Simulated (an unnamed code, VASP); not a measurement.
**HPd12F in two plane-wave programs**

One calculation is typed for both programs; each brings its own data sets and cutoff. How far apart do they land?

Program: the unnamed code. Level of theory: plane waves, with VASP 6.6.1 beside it; single point at PBE. Results are calculated unless marked as measured.

### Step 1. The structure

The cell holds 14 atoms: 12 Pd, 1 F and 1 H. Its edges and angles: a = 5.501 Å, b = 5.501 Å, c = 22.719 Å, α = 90.0°, β = 90.0°, γ = 120.0°. It derives from Pd. HF (tilted) over a bridge site of the (1 1 1) slab of Pd, cut from the database cell (so at first; earlier steps may have moved the atoms). Vacuum lies along c.

As a file:

```
Pd F H
1.0
     5.50101    0.00000    0.00000
    -2.75050    4.76401    0.00000
     0.00000    0.00000   22.71855
Pd F H
12 1 1
Cartesian
  1.3753 0.7940 8.0200
  0.0000 3.1760 8.0200
  4.1258 0.7940 8.0200
  2.7505 3.1760 8.0200
  2.7264 1.5890 10.3344
  1.3517 3.9696 10.3296
  -0.0234 1.5884 10.3362
  -1.3996 3.9723 10.3357
  4.0647 2.3887 12.6693
  5.4441 0.0048 12.6427
  1.3203 2.3854 12.6388
  2.6981 0.0055 12.6431
  -0.6878 2.1856 15.3851
  0.1443 2.1487 14.9237
```

### Step 2. VASP: single point, PBE

A single point gives forces, pressure and levels at one fixed geometry, so differences don't come from the geometry; what else differs is listed under the comparison.

Lines of VASP's logs that name or quote its potential files are left out.

INCAR

```
SYSTEM = HPd12F
PREC = Normal
ENCUT = 400
EDIFF = 1E-06
NELM = 120
ISMEAR = 1
SIGMA = 0.05
LREAL = Auto
ALGO = Fast
GGA = PE
NBANDS = 97
LORBIT = 11
LWAVE = .FALSE.
LCHARG = .TRUE.
KPAR = 2
NCORE = 2
IDIPOL = 3
LDIPOL = .TRUE.
DIPOL = 0.5 0.5 0.485
LVHAR = .TRUE.
LVACPOTAV = .TRUE.
NEDOS = 1500
```

POSCAR

```
HPd12F
1.0
    5.5010079149      0.0000000000      0.0000000000
   -2.7505039575      4.7640126007      0.0000000000
    0.0000000000      0.0000000000     22.7185541542
Pd F H
12 1 1
Direct
    0.3333333300      0.1666666700      0.3530154200
    0.3333333300      0.6666666700      0.3530154200
    0.8333333300      0.1666666700      0.3530154200
    0.8333333300      0.6666666700      0.3530154200
    0.6624027296      0.3335517848      0.4548885443
    0.6623476395      0.8332461108      0.4546753707
    0.1624613938      0.3334262140      0.4549677643
    0.1624855801      0.8338141989      0.4549469614
    0.9896046864      0.5013950783      0.5576614058
    0.9901698436      0.0010143053      0.5564912382
    0.4903757379      0.5007194260      0.5563221468
    0.4910573811      0.0011601740      0.5565114149
    0.1043467036      0.4587656592      0.6772053318
    0.2517498603      0.4510216412      0.6568937391
```

KPOINTS

```
Automatic mesh
0
Gamma
4 4 1
0 0 0
```

Potentials, in the order of the species: Pd, F and H (PBE family, release 64).

Command:

```console
$ mpirun -np 4 vasp_std
```

Numbers of over 12 decimals in the logs are rounded to 6 here.

Output:

```text
[banner, memory and clock lines left out]
running    4 mpi-ranks, on    1 nodes
 distrk:  each k-point on    2 cores,    2 groups
 distr:  one band on    2 cores,    1 groups

 POSCAR found type information on POSCAR PdF H
 POSCAR found :  3 types and      14 ions
 LDA part: xc-table for (Slater+PW92), standard interpolation
 POSCAR, INCAR and KPOINTS ok, starting setup
 FFT: planning ... GRIDC
 FFT: planning ... GRID_SOFT
 FFT: planning ... GRID
 WAVECAR not read
 entering main loop
       N       E                     dE             d eps       ncg     rms          rms(c)
DAV:   1     0.719054215995E+03    0.71905E+03   -0.49060E+04  1972   0.909E+02
DAV:   2    -0.328345148425E+02   -0.75189E+03   -0.70160E+03  2193   0.234E+02
DAV:   3    -0.689360391468E+02   -0.36102E+02   -0.34687E+02  2199   0.496E+01
DAV:   4    -0.694936427566E+02   -0.55760E+00   -0.55708E+00  2320   0.655E+00
DAV:   5    -0.695153489652E+02   -0.21706E-01   -0.21706E-01  2432   0.112E+00    0.219E+01
RMM:   6    -0.666213163818E+02    0.28940E+01   -0.92708E+00  2182   0.977E+00    0.123E+01
RMM:   7    -0.720041745867E+02   -0.53829E+01   -0.64788E+00  2116   0.741E+00    0.223E+01
RMM:   8    -0.733237815259E+02   -0.13196E+01   -0.30515E+00  2285   0.496E+00    0.213E+01
RMM:   9    -0.664099006037E+02    0.69139E+01   -0.15348E+00  2281   0.333E+00    0.716E+00
RMM:  10    -0.670706497183E+02   -0.66075E+00   -0.14449E+00  2167   0.337E+00    0.948E+00
RMM:  11    -0.663373374235E+02    0.73331E+00   -0.67219E-01  2053   0.249E+00    0.462E+00
RMM:  12    -0.661763075299E+02    0.16103E+00   -0.16837E-01  2050   0.117E+00    0.314E+00
RMM:  13    -0.661009731774E+02    0.75334E-01   -0.71814E-02  2128   0.752E-01    0.209E+00
RMM:  14    -0.660748629410E+02    0.26110E-01   -0.22352E-02  2149   0.437E-01    0.101E+00
[...]
RMM:  29    -0.660661507994E+02   -0.11658E-03   -0.53628E-06  2095   0.540E-03    0.294E-02
RMM:  30    -0.660662040174E+02   -0.53218E-04   -0.25531E-06  1932   0.350E-03    0.146E-02
RMM:  31    -0.660662416322E+02   -0.37615E-04   -0.12635E-06  1814   0.251E-03    0.251E-03
RMM:  32    -0.660662603954E+02   -0.18763E-04   -0.47907E-07  1713   0.152E-03    0.119E-03
RMM:  33    -0.660662695929E+02   -0.91976E-05   -0.18635E-07  1549   0.982E-04    0.210E-03
RMM:  34    -0.660662733381E+02   -0.37452E-05   -0.67058E-08  1342   0.714E-04    0.257E-04
RMM:  35    -0.660662745516E+02   -0.12135E-05   -0.22244E-08  1163   0.549E-04    0.160E-04
RMM:  36    -0.660662750271E+02   -0.47544E-06   -0.91066E-09  1001   0.433E-04
|                                                                             |
|           W    W    AA    RRRRR   N    N  II  N    N   GGGG   !!!           |
|           W    W   A  A   R    R  NN   N  II  NN   N  G    G  !!!           |
|           W    W  A    A  R    R  N N  N  II  N N  N  G       !!!           |
|           W WW W  AAAAAA  RRRRR   N  N N  II  N  N N  G  GGG   !            |
|           WW  WW  A    A  R   R   N   NN  II  N   NN  G    G                |
|           W    W  A    A  R    R  N    N  II  N    N   GGGG   !!!           |
|                                                                             |
|     Did not find any points to average over, which means that no vacuum     |
|     field-free region was found. Please increase the size of  your cell     |
|     in the dimension of the dipole correction to obtain accurate            |
|     workfunction values.                                                    |
|                                                                             |

   1 F= -.66066275E+02 E0= -.66067633E+02  d E =0.407406E-02
```

OUTCAR, selected parts (step 2):

```text
ion  position               nearest neighbor table
   1  0.333  0.167  0.353-   4 2.75   4 2.75   3 2.75   3 2.75   2 2.75   2 2.75   5 2.80   8 2.81
                             7 2.82
   2  0.333  0.667  0.353-   3 2.75   3 2.75   4 2.75   4 2.75   1 2.75   1 2.75   6 2.79   7 2.81
                             8 2.82
   3  0.833  0.167  0.353-   2 2.75   2 2.75   1 2.75   1 2.75   4 2.75   4 2.75   7 2.80   6 2.80
                             5 2.82
   4  0.833  0.667  0.353-   1 2.75   1 2.75   2 2.75   2 2.75   3 2.75   3 2.75   8 2.80   5 2.81
                             6 2.81
   5  0.662  0.334  0.455-   6 2.75   8 2.75   7 2.75   7 2.75   8 2.75   6 2.75   1 2.80  12 2.80
                             4 2.81   9 2.81  11 2.81   3 2.82
   6  0.662  0.833  0.455-   5 2.75   7 2.75   8 2.75   8 2.75   7 2.75   5 2.75  10 2.79   2 2.79
                            11 2.80   3 2.80   4 2.81  12 2.82
   7  0.162  0.333  0.455-   8 2.75   6 2.75   5 2.75   5 2.75   6 2.75   8 2.75  11 2.78   3 2.80
                            10 2.80   2 2.81   1 2.82   9 2.84
   8  0.162  0.834  0.455-   7 2.75   5 2.75   6 2.75   6 2.75   5 2.75   7 2.75  12 2.79   4 2.80
                             1 2.81  10 2.82   9 2.82   2 2.82
   9  0.990  0.501  0.558-  11 2.74  10 2.75  12 2.75  12 2.75  10 2.75  11 2.76   5 2.81   8 2.82
                             7 2.84
  10  0.990  0.001  0.556-  12 2.75   9 2.75  11 2.75  11 2.75   9 2.75  12 2.75   6 2.79   7 2.80
                             8 2.82
  11  0.490  0.501  0.556-   9 2.74  12 2.75  10 2.75  10 2.75  12 2.75   9 2.76   7 2.78   6 2.80
                             5 2.81
  12  0.491  0.001  0.557-  10 2.75   9 2.75  11 2.75  11 2.75   9 2.75  10 2.75   8 2.79   5 2.80
                             6 2.82
  13  0.104  0.459  0.677-  14 0.95
  14  0.252  0.451  0.657-  13 0.95

  LATTYP: Found a hexagonal cell.
 ALAT       =     5.5010079149
 C/A-ratio  =     4.1298893777

 Subroutine GETGRP returns: Found  1 space group operations
 (whereof  1 operations were pure point group operations)

The static configuration has the point symmetry C_1 .

 Found     10 irreducible k-points:

   k-points           NKPTS =     10   k-points in BZ     NKDIM =     10   number of bands    NBANDS=     97

   dimension x,y,z NGX =    28 NGY =   28 NGZ =  112
   dimension x,y,z NGXF=    56 NGYF=   56 NGZF=  224

   ENCUT  =  400.0 eV  29.40 Ry    5.42 a.u.   8.97  8.97 37.05*2*pi/ulx,y,z

   NELECT =     128.0000    total number of electrons

 k-points in reciprocal lattice and weights: Automatic mesh
   0.00000000  0.00000000  0.00000000       0.062
   0.25000000 -0.00000000  0.00000000       0.125
   0.00000000  0.25000000  0.00000000       0.125
  -0.25000000  0.25000000  0.00000000       0.125
   0.50000000 -0.00000000  0.00000000       0.062
   0.00000000  0.50000000  0.00000000       0.062
   0.50000000  0.50000000  0.00000000       0.062
   0.25000000  0.25000000  0.00000000       0.125
  -0.25000000  0.50000000  0.00000000       0.125
   0.50000000  0.25000000  0.00000000       0.125

 dipolmoment           0.000000      0.000000      0.137992 electrons x Angstroem

 average (electrostatic) potential at core
       1 -80.8581       2 -80.8684       3 -80.8725       4 -80.8702       5 -81.2267
       6 -81.2296       7 -81.2255       8 -81.2327       9 -80.9069      10 -80.8589
      11 -80.8684      12 -80.8568      13 -81.1028      14 -41.3103

 E-fermi :  -1.0679

 k-point     1 :       0.0000    0.0000    0.0000
  band No.  band energies     occupation
    ...
     53      -1.1548      2.03396
     54      -1.1091      1.99184
     55      -1.1054      1.95186
     56      -1.1022      1.90866
     57      -1.0733      1.18173
     58      -0.9150     -0.00013
     59      -0.9110     -0.00008
     60      -0.9059     -0.00005
     61      -0.8614     -0.00000
     62      -0.6751     -0.00000
    ...

 k-point     2 :       0.2500   -0.0000    0.0000
  band No.  band energies     occupation
    ...
     59      -1.2191      2.00016
     60      -1.1389      2.06212
     61      -1.1198      2.05706
     62      -1.1102      2.00187
     63      -1.0967      1.81664
     64      -0.9964     -0.06120
     65      -0.8720     -0.00000
     66      -0.8679     -0.00000
     67      -0.8543     -0.00000
     68      -0.0035      0.00000
    ...

 k-point     3 :       0.0000    0.2500    0.0000
  band No.  band energies     occupation
    ...
     59      -1.2142      2.00028
     60      -1.1293      2.07091
     61      -1.1165      2.04361
     62      -1.1113      2.01105
     63      -1.0883      1.62988
     64      -0.9981     -0.06379
     65      -0.8912     -0.00001
     66      -0.8738     -0.00000
     67      -0.8634     -0.00000
     68       0.0113      0.00000
    ...

  Total       -6.0804419     -6.2420516     -1.8590186     -0.0878169      0.0442109     -0.0756241
  in kB      -16.3625078    -16.7974004     -5.0026309     -0.2363159      0.1189719     -0.2035048
  external PRESSURE =     -12.7208464 kB  Pullay stress =       0.0000000 kB

  energy-cutoff  :      400.00
  volume of cell :      595.38
      direct lattice vectors                 reciprocal lattice vectors
     5.501007915  0.000000000  0.000000000     0.181784868  0.104953543  0.000000000
    -2.750503957  4.764012601  0.000000000     0.000000000  0.209907085  0.000000000
     0.000000000  0.000000000 22.718554154     0.000000000  0.000000000  0.044016886

 POSITION                                       TOTAL-FORCE (eV/Angst)
 -----------------------------------------------------------------------------------
      1.37525      0.79400      8.02000         0.004426     -0.007547     -0.057845
     -0.00000      3.17601      8.02000        -0.021646     -0.015201      0.016377
      4.12576      0.79400      8.02000         0.009910      0.019238      0.023187
      2.75050      3.17601      8.02000         0.011451     -0.005332      0.018479
      2.72645      1.58904     10.33441        -0.001782     -0.007257      0.005223
      1.35173      3.96959     10.32957        -0.012803      0.008744      0.001565
     -0.02339      1.58845     10.33621         0.009058     -0.000028     -0.008687
     -1.39957      3.97230     10.33574         0.004495      0.000655      0.000860
      4.06473      2.38865     12.66926         0.000081     -0.004072     -0.013359
      5.44414      0.00483     12.64268         0.008702     -0.001217     -0.005856
      1.32033      2.38543     12.63883         0.010061      0.008698      0.009100
      2.69812      0.00553     12.64313        -0.012276     -0.006517     -0.001762
     -0.68782      2.18557     15.38513        -0.003641      0.008452      0.012788
      0.14434      2.14867     14.92368        -0.006034      0.001383     -0.000071
 -----------------------------------------------------------------------------------
    total drift:                                0.004292     -0.010191     -0.013987

  FREE ENERGIE OF THE ION-ELECTRON SYSTEM (eV)
  ---------------------------------------------------
  free  energy   TOTEN  =       -66.0662750271 eV

  energy  without entropy=      -66.0703490831  energy(sigma->0) =      -66.06763305

 vacuum level on the upper side and lower side of the slab         5.282         4.325

 total charge
# of ion       s       p       d       tot
------------------------------------------
    1        0.464   0.330   8.496   9.291
    2        0.461   0.333   8.496   9.289
    3        0.459   0.334   8.496   9.288
    4        0.461   0.333   8.496   9.289
    5        0.458   0.441   8.463   9.361
    6        0.458   0.442   8.464   9.364
    7        0.457   0.441   8.463   9.361
    8        0.457   0.441   8.460   9.359
    9        0.442   0.335   8.490   9.267
   10        0.461   0.333   8.498   9.292
   11        0.474   0.341   8.506   9.321
   12        0.460   0.332   8.497   9.289
   13        1.781   4.394   0.000   6.176
   14        0.566   0.138   0.000   0.704
--------------------------------------------------
tot          7.859   8.968 101.825 118.651

[... 3 further parts left out ...]
```

The DOS at the Fermi level is high for the number of transition-metal atoms. It is one value on this mesh and may be a narrow spike; if it stands, a magnetic instability is possible, which a run without spin can't show.

(Continued in part 2 of 2.)

[Lines on the potential files, build, host, timing and source positions are cut from VASP's logs without a mark.]

[Logs are printed without paths, hosts, clocks, repeated set-up lines and the standing remarks that a program may print on its own settings, such as how far it seeks lower states.]

[Hosts, paths, dates, database ids (printed as entryN), source tags and the programs' standing remarks are cut or masked in the printed files.]
